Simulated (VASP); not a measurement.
# LuSeO3F (P1) in VASP: a series of runs, part 2 of 2

VASP 6.6.1. Earlier steps stand in the parts before.

## Step 3: Single point, PBEsol

INCAR

```
PREC = Accurate ; ENCUT = 520
EDIFF = 1E-6 ; ISMEAR = -1
SIGMA = 0.05 ; LREAL = Auto
LASPH = T ; NELM = 80
ALGO = Normal ; ISIF = 2
LWAVE = F ; LCHARG = T
GGA = PS ; LELF = T
LVHAR = T ; NBANDS = 130
```

KPOINTS

```
Automatic mesh
0
Gamma
  1 1 2
```

POSCAR

```
LuSeO3F
1.0
   -4.2994010000     -6.9267470000      0.0000000000
    4.2994010000     -6.9267470000      0.0000000000
   -0.6014240000      0.0000000000      6.5004590000
Lu Se O F
4 4 12 4
Direct
    0.1109070074      0.6376983625      0.6254942920
    0.9048982445      0.3530804286      0.3719737329
    0.5893341206      0.1444446647      0.6315707860
    0.4007773441      0.8490445420      0.3644358037
    0.7794149638      0.4831546089      0.8414328896
    0.2154364370      0.5473891722      0.1343443594
    0.3085779883      0.9365230671      0.8529551529
    0.6958876845      0.0545800314      0.1690342174
    0.0624954612      0.6690311848      0.9734235690
    0.9001494259      0.3554904870      0.0270903947
    0.9506583599      0.4970919332      0.6674759429
    0.2305863343      0.7149224305      0.3238232869
    0.0853906565      0.5049152981      0.3129317484
    0.7489599737      0.3323412489      0.6768752791
    0.5990209453      0.1733329460      0.9718544490
    0.4453833099      0.7924416028      0.0153681455
    0.4570189667      0.9687729671      0.6683066534
    0.7128713329      0.2150967306      0.3449602559
    0.5028650407      0.0643709216      0.3169776165
    0.2799036565      0.7964313099      0.6766599097
    0.3079367945      0.3721371276      0.6992121633
    0.6476976626      0.6099056539      0.3496983828
    0.8563794745      0.8959582390      0.6650299617
    0.1570515904      0.1060300552      0.3760042175
```

Potentials or basis: VASP PAW PBE potentials, release 64 (Lu, Se, O, F).

On the command line:

```bash
$ cat potpaw_PBE.64/Lu/POTCAR potpaw_PBE.64/Se/POTCAR potpaw_PBE.64/O/POTCAR potpaw_PBE.64/F/POTCAR > POTCAR
$ mpirun -np 1 vasp_std > vasp.out
```

OUTCAR:

```text
PREC = Accurate
   ENCUT = 520
   EDIFF = 1E-6
   ISMEAR = -1
   LREAL = Auto
   LASPH = T
   NELM = 80
   ISIF = 2
   GGA = PS

 ion  position               nearest neighbor table
   1  0.111  0.638  0.625-  11 2.10  21 2.14  23 2.20   9 2.27  20 2.30  13 2.32  12 2.39   6 3.24
                             2 3.78
   2  0.905  0.353  0.372-  24 2.15  22 2.23  10 2.25  18 2.31  13 2.34  11 2.34  14 2.36   5 3.16
                             1 3.78
   3  0.589  0.144  0.632-  17 2.16  21 2.22  15 2.23  23 2.25  18 2.30  19 2.36  14 2.43   8 3.06
                             4 3.79
   4  0.401  0.849  0.364-  22 2.08  12 2.13  24 2.15  19 2.28  16 2.28  17 2.32  20 2.36   7 3.21
                             3 3.79
[... 498 lines left out ...]
  external PRESSURE =      -2.5019968 kB  Pullay stress =       0.0000000 kB

 VOLUME and BASIS-vectors are now :
 -----------------------------------------------------------------------------
  energy-cutoff  :      520.00
  volume of cell :      387.18
      direct lattice vectors                 reciprocal lattice vectors
    -4.299401000 -6.926747000  0.000000000    -0.116295270 -0.072183956 -0.010759666
     4.299401000 -6.926747000  0.000000000     0.116295270 -0.072183956  0.010759666
    -0.601424000  0.000000000  6.500459000     0.000000000  0.000000000  0.153835291

 POSITION                                       TOTAL-FORCE (eV/Angst)
 -----------------------------------------------------------------------------------
      1.88870     -5.18540      4.06600         0.666157     -0.884449     -0.213585
     -2.59620     -8.71370      2.41800         0.446258     -0.111459     -0.204768
     -2.29260     -5.08270      4.10550         0.046863     -0.842235      0.654081
      1.70810     -8.65720      2.36900         0.225085     -0.280725      0.222835
     -1.77980     -8.74550      5.46970         0.041649     -1.116047      0.515963
      1.34640     -5.28390      0.87330        -0.219531     -1.576226      0.365535
[... 16 lines left out ...]
     -0.22980    -12.13800      4.32300         0.348217      0.082721     -0.390516
     -0.44550     -1.82230      2.44420         0.736626      0.266186     -0.150214
 -----------------------------------------------------------------------------------
    total drift:                               -0.014452     -0.013144      0.016410

  FREE ENERGIE OF THE ION-ELECTRON SYSTEM (eV)
  ---------------------------------------------------
  free  energy   TOTEN  =      -161.2457095501 eV

  energy  without entropy=     -161.2457095501  energy(sigma->0) =     -161.24570955
```

OSZICAR:

```text
N       E                     dE             d eps       ncg     rms          rms(c)
DAV:   1     0.454434776370E+04    0.45443E+04   -0.73020E+04   904   0.495E+03
DAV:   2     0.124862424323E+04   -0.32957E+04   -0.30833E+04   752   0.142E+03
DAV:   3     0.520003049343E+02   -0.11966E+04   -0.11070E+04   664   0.421E+02
[... 13 lines left out ...]
DAV:  17    -0.161245698258E+03   -0.89450E-05   -0.51273E-05   720   0.127E-01    0.131E-02
DAV:  18    -0.161245705365E+03   -0.71069E-05   -0.20611E-05   680   0.662E-02    0.488E-03
DAV:  19    -0.161245708399E+03   -0.30341E-05   -0.19303E-05   592   0.345E-02    0.294E-03
DAV:  20    -0.161245709551E+03   -0.11521E-05   -0.10714E-05   488   0.177E-02    0.356E-03
DAV:  21    -0.161245709550E+03    0.11714E-08   -0.49664E-07   320   0.156E-02
   1 F= -.16124571E+03 E0= -.16124571E+03  d E =-.238149E-10
```

Run time: 5.2 min. Hardware: 1 thread of Intel Xeon Platinum 8259CL at 2.50GHz (Skylake/Cascade Lake), shared host; peak memory 0.52 GiB.

Results:

```
Free energy            : -161.2457 eV
Pressure               : -0.3 GPa
Largest force          : 2.225 eV/Å
Band gap on the k mesh : 3.99 eV
```

Forces in eV/Å, atoms in the order of the input:
```
Lu   0.666 -0.884 -0.214
Lu   0.446 -0.111 -0.205
Lu   0.047 -0.842  0.654
Lu   0.225 -0.281  0.223
Se   0.042 -1.116  0.516
Se  -0.220 -1.576  0.366
Se   0.700 -1.277  0.197
Se  -0.008  0.425 -0.008
O    0.444 -0.384 -0.204
O   -0.382  0.083  0.271
O    0.341  2.198  0.062
O   -0.337  1.747 -0.912
O    0.152  1.268  0.905
O   -0.350  0.391 -0.579
O    0.439  0.036 -0.416
O    0.084 -0.132  0.464
O   -0.196  0.425  0.728
O   -0.318  0.202 -0.367
O   -0.833 -0.838 -0.224
O   -0.422  1.323 -0.624
F   -0.887 -0.747 -0.230
F   -0.717 -0.256  0.138
F    0.348  0.083 -0.391
F    0.737  0.266 -0.150
```

Stress tensor (GPa, compression positive):
```
-0.45 -0.28  0.10
-0.28 -0.43 -0.51
 0.10 -0.51  0.13
```

Levels at points of the mesh, in eV from the valence-band top:
```tsv
k point	band 110	band 111	band 112	band 113	band 114	band 115
(0.00, 0.00, 0.00)	-0.76	-0.22	0.00	3.99	4.01	4.28
(0.00, 0.00, 0.50)	-0.69	-0.38	-0.11	4.16	4.31	4.35
```

Caveat: the k points lie up to 0.86 Å⁻¹ apart; the PAW data sets were made with another functional, which shifts forces and pressure a little; spin-orbit coupling is left out, which moves the levels of the heavy elements; an odd mesh through Γ misses points on the zone boundary, where band edges can lie.

## Step 4: Single point, PBEsol

INCAR

```
PREC     = Accurate       # precision mode
ENCUT    = 520            # plane-wave cutoff, eV
EDIFF    = 1E-6           # SCF threshold, eV
ISMEAR   = -1             # smearing method
SIGMA    = 0.05           # smearing width, eV
LREAL    = Auto         
LASPH    = True           # aspherical terms in the spheres
NELM     = 80             # most SCF steps
ALGO     = Normal         # electronic algorithm
ISIF     = 2              # what is computed and relaxed
LWAVE    = False          # write WAVECAR
LCHARG   = True           # write CHGCAR
GGA      = PS             # functional
LELF     = True           # ELF
LVHAR    = True         
NBANDS   = 130            # bands
```

KPOINTS is that of step 3.

POSCAR

```
LuSeO3F
1.0
   -4.2994010000     -6.9267470000      0.0000000000
    4.2994010000     -6.9267470000      0.0000000000
   -0.6014240000      0.0000000000      6.5004590000
Lu Se O F
4 4 12 4
Direct
    0.1126246593      0.6370057227      0.6212330545
    0.9104572798      0.3528341325      0.3723737047
    0.5807375077      0.1485514356      0.6349243953
    0.4049017468      0.8453243694      0.3627282320
    0.7778116945      0.4924093775      0.8380792802
    0.2187482078      0.5524363035      0.1306215453
    0.3215290001      0.9223738016      0.8532628234
    0.6837068852      0.0638301621      0.1702648998
    0.0504614566      0.6902758621      0.9878533193
    0.8975049601      0.3588567924      0.0268288747
    0.9311146627      0.4870402085      0.6545230114
    0.2111113644      0.7132330645      0.3024863321
    0.0842927306      0.4900461330      0.3104242331
    0.7327968154      0.3334179604      0.6910435094
    0.6066067978      0.1784803434      0.9612398140
    0.4455368141      0.7896028554      0.0352128980
    0.4703178148      0.9459458368      0.6715987286
    0.7035869356      0.2162676513      0.3533596628
    0.5057693820      0.0791805230      0.3320842421
    0.2836322409      0.7780782561      0.6704449640
    0.2924969501      0.3744683657      0.7239950287
    0.6598014218      0.6127006632      0.3493291781
    0.8745445400      0.8745593323      0.6640300323
    0.1503145636      0.1083349872      0.3779579257
```

On the command line:

```bash
$ cat potpaw_PBE.64/Lu/POTCAR potpaw_PBE.64/Se/POTCAR potpaw_PBE.64/O/POTCAR potpaw_PBE.64/F/POTCAR > POTCAR
$ mpirun -np 1 vasp_std > vasp.out
```

It took 5 min on 1 thread of Intel Xeon Platinum 8259CL at 2.50GHz (Skylake/Cascade Lake), shared host; peak memory 0.51 GiB.

Results (log left out):

```yaml
Free_energy: -160.3041 eV
Pressure: 0.2 GPa
Largest_force: 3.176 eV/Å
Band_gap_on_the_k_mesh: 3.48 eV
```

Forces on the atoms (eV/Å):
```
Lu   0.075  0.811  0.030
Lu   0.865  1.077 -1.122
Lu   0.012 -1.642  0.962
Lu   0.578  0.330  0.845
Se  -0.220  2.314  2.135
Se   0.540  2.783 -0.945
Se   0.978  0.776 -0.456
Se  -1.456 -1.094 -0.801
O   -0.722 -0.178 -0.914
O    0.169 -0.175 -0.315
O   -0.795 -2.002 -0.607
O    0.233 -2.155  2.321
O   -0.413 -1.169 -0.087
O    0.238 -0.419 -0.420
O    0.442  0.581  0.775
O    0.159 -0.183 -0.879
O   -0.348 -0.278  0.345
O   -0.318 -0.942 -0.600
O    0.364  2.504 -0.029
O   -0.330 -0.790  0.478
F   -1.148 -0.554 -0.487
F    0.229 -0.061  0.167
F    1.667  0.176 -0.331
F   -0.799  0.291 -0.067
```

Stress tensor (GPa, compression positive):
```
-0.39  0.57  1.38
 0.57 -0.03 -0.55
 1.38 -0.55  1.17
```

Levels at points of the mesh, in eV from the valence-band top:
| k point | band 108 | band 109 | band 110 | band 111 | band 112 | band 113 | band 114 | band 115 | band 116 | band 117 |
| --- | --- | --- | --- | --- | --- | --- | --- | --- | --- | --- |
| (0.00, 0.00, 0.00) | -0.80 | -0.73 | -0.44 | -0.18 | 0.00 | 3.48 | 3.87 | 4.27 | 4.51 | 4.81 |
| (0.00, 0.00, 0.50) | -0.81 | -0.68 | -0.49 | -0.31 | -0.11 | 3.72 | 4.08 | 4.28 | 4.37 | 4.61 |

Caveat: the k points lie up to 0.86 Å⁻¹ apart; the PAW data sets were made with another functional, which shifts forces and pressure a little; spin-orbit coupling is left out, which moves the levels of the heavy elements; an odd mesh through Γ misses points on the zone boundary, where band edges can lie.

## Step 5: Single point, PBEsol

INCAR

```
SYSTEM = LuSeO3F
PREC = Accurate
ENCUT = 520
EDIFF = 1E-7
ISMEAR = -1
SIGMA = 0.05
LREAL = Auto
LASPH = .TRUE.
NELM = 60
ALGO = Normal
ISIF = 2
LWAVE = .FALSE.
LCHARG = .FALSE.
GGA = PS
NBANDS = 130
```

KPOINTS

```
Automatic mesh
0
G
  1 1 2
  0 0 0
```

POSCAR

```
LuSeO3F
1.0
   -4.2994010000     -6.9267470000      0.0000000000
    4.2994010000     -6.9267470000      0.0000000000
   -0.6014240000      0.0000000000      6.5004590000
Lu Se O F
4 4 12 4
Direct
    0.1096489773      0.6381623691      0.6215099580
    0.9053164600      0.3538315932      0.3680355495
    0.5858052428      0.1511063263      0.6389087294
    0.4023253283      0.8468035918      0.3671125377
    0.7768797465      0.4835676179      0.8460479483
    0.2115201044      0.5548569554      0.1334213476
    0.3119747764      0.9311051282      0.8488016000
    0.6921867961      0.0555668031      0.1681265892
    0.0708174217      0.6762287748      0.9554094565
    0.9069922929      0.3532818300      0.0298901970
    0.9456141888      0.4874394509      0.6714448934
    0.2290211996      0.6989324272      0.3272845810
    0.0919177057      0.4915307731      0.3217311270
    0.7423770450      0.3407143398      0.6649068935
    0.5703649579      0.1893567412      0.9836536158
    0.4466573595      0.7937517387      0.0241059901
    0.4789619671      0.9489810486      0.6918588364
    0.7226074091      0.2102980370      0.3293459739
    0.5166426320      0.0498281804      0.3077321155
    0.3007128633      0.7650254984      0.6781674956
    0.3370722615      0.3635452145      0.6943817352
    0.6650997095      0.6121232063      0.3555441239
    0.8333196254      0.9116120142      0.6433238022
    0.1477396990      0.0967617964      0.3748196858
```

Potentials or basis: VASP PAW PBE potentials, release 64 (Lu, Se, O, F).

On the command line:

```bash
$ cat potpaw_PBE.64/Lu/POTCAR potpaw_PBE.64/Se/POTCAR potpaw_PBE.64/O/POTCAR potpaw_PBE.64/F/POTCAR > POTCAR
$ mpirun -np 1 vasp_std > vasp.out
```

OUTCAR:

```text
SYSTEM = LuSeO3F
   PREC = Accurate
   ENCUT = 520
   EDIFF = 1E-7
   ISMEAR = -1
   LREAL = Auto
   LASPH = .TRUE.
   NELM = 60
   ISIF = 2
   GGA = PS

 ion  position               nearest neighbor table
   1  0.110  0.638  0.622-   9 2.17  11 2.20  20 2.25  21 2.28  12 2.28  13 2.29  23 2.35   6 3.21
                             2 3.77
   2  0.905  0.354  0.368-  24 2.15  22 2.16  10 2.21  13 2.27  18 2.28  11 2.32  14 2.33   5 3.21
                             1 3.77
   3  0.586  0.151  0.639-  21 2.00  23 2.10  17 2.21  15 2.25  14 2.41  18 2.43  19 2.46   8 3.12
[... 9 lines left out ...]
  11  0.946  0.487  0.671-   5 1.76   1 2.20   2 2.32
[... 489 lines left out ...]
  Total        0.6097099     -1.4698053     -1.4616712      0.8154044      0.0496765      4.5607748
  in kB        2.5230306     -6.0821776     -6.0485180      3.3742117      0.2055653     18.8728686
  external PRESSURE =      -3.2025550 kB  Pullay stress =       0.0000000 kB

 VOLUME and BASIS-vectors are now :
 -----------------------------------------------------------------------------
  energy-cutoff  :      520.00
  volume of cell :      387.18
      direct lattice vectors                 reciprocal lattice vectors
    -4.299401000 -6.926747000  0.000000000    -0.116295270 -0.072183956 -0.010759666
     4.299401000 -6.926747000  0.000000000     0.116295270 -0.072183956  0.010759666
    -0.601424000  0.000000000  6.500459000     0.000000000  0.000000000  0.153835291

 POSITION                                       TOTAL-FORCE (eV/Angst)
 -----------------------------------------------------------------------------------
      1.89850     -5.17990      4.04010         0.458170      0.251387      0.002241
     -2.59240     -8.72180      2.39240         0.257564      0.256730      0.017508
     -2.25320     -5.10440      4.15320        -1.149512     -1.350938     -0.017481
      1.69020     -8.65240      2.38640        -0.267166     -0.135156      0.108155
     -1.76990     -8.73080      5.49970        -0.638999     -0.212929      0.133550
      1.39590     -5.30850      0.86730        -1.333112      0.537661     -0.263672
[... 16 lines left out ...]
     -0.05030    -12.08670      4.18190        -1.618380     -0.137874     -0.121108
     -0.44460     -1.69360      2.43650        -0.136968      0.068578      0.033109
 -----------------------------------------------------------------------------------
    total drift:                               -0.012606      0.020154      0.003107

  FREE ENERGIE OF THE ION-ELECTRON SYSTEM (eV)
  ---------------------------------------------------
  free  energy   TOTEN  =      -161.2816754466 eV

  energy  without entropy=     -161.2816754466  energy(sigma->0) =     -161.28167545
```

Wall time 5 min (1 thread of Intel Xeon Platinum 8259CL at 2.50GHz (Skylake/Cascade Lake), shared host); peak memory 0.52 GiB.

What came out:

```yaml
Free_energy: -161.2817 eV
Pressure: -0.3 GPa
Largest_force: 2.655 eV/Å
Band_gap_on_the_k_mesh: 3.94 eV
```

Forces on the atoms (eV/Å):
```
Lu   0.458  0.251  0.002
Lu   0.258  0.257  0.018
Lu  -1.150 -1.351 -0.017
Lu  -0.267 -0.135  0.108
Se  -0.639 -0.213  0.134
Se  -1.333  0.538 -0.264
Se  -0.917  0.156  0.409
Se  -0.467 -0.804 -2.487
O    0.355 -0.080  1.250
O    0.160  0.217 -0.546
O    0.073 -0.086 -0.075
O    0.579 -0.663 -0.171
O    0.430  0.208 -0.509
O   -0.263  0.552  0.483
O   -0.439 -0.116 -0.254
O    0.898  0.147  0.354
O    0.421  0.480 -0.564
O    0.121  0.219  0.607
O    0.324  1.000  1.825
O    0.440 -0.421 -0.138
F    2.267  0.010 -0.060
F    0.446 -0.097 -0.017
F   -1.618 -0.138 -0.121
F   -0.137  0.069  0.033
```

Levels at points of the mesh, in eV from the valence-band top:
| k point | band 110 | band 111 | band 112 | band 113 | band 114 | band 115 |
| --- | --- | --- | --- | --- | --- | --- |
| (0.00, 0.00, 0.00) | -0.56 | -0.07 | 0.00 | 3.94 | 4.00 | 4.40 |
| (0.00, 0.00, 0.50) | -0.58 | -0.17 | -0.15 | 4.14 | 4.23 | 4.33 |

Caveat: the k points lie up to 0.86 Å⁻¹ apart; the atoms stand as in a frame of molecular dynamics; the PAW data sets were made with another functional, which shifts forces and pressure a little; spin-orbit coupling is left out, which moves the levels of the heavy elements; an odd mesh through Γ misses points on the zone boundary, where band edges can lie.

## Step 6: Summary

```tsv
cell	gap on the mesh (eV)	pressure (GPa)	largest force (eV/Å)
as given, atomic positions A	3.98	0.7	2.46
as given, atomic positions B	3.99	-0.3	2.22
as given, atomic positions C	3.48	0.2	3.18
as given, atomic positions D	3.94	-0.3	2.65
```

Alike in all rows: task single point; level PBEsol; potentials or basis VASP PAW PBE potentials, release 64 (Lu, Se, O, F); no spin polarisation; k mesh 1 × 1 × 2; cutoff (eV) 520; smearing fermi-dirac 0.05 eV.

Caveats: all runs use coarse meshes; the PAW data sets were made with another functional, which shifts forces and pressure a little; spin-orbit coupling is left out, which moves the levels of the heavy elements; an odd mesh through Γ misses points on the zone boundary, where band edges can lie; the atoms stand as in a frame of molecular dynamics (at least some runs).

Absolute energies hang on the potentials; compare differences alone.
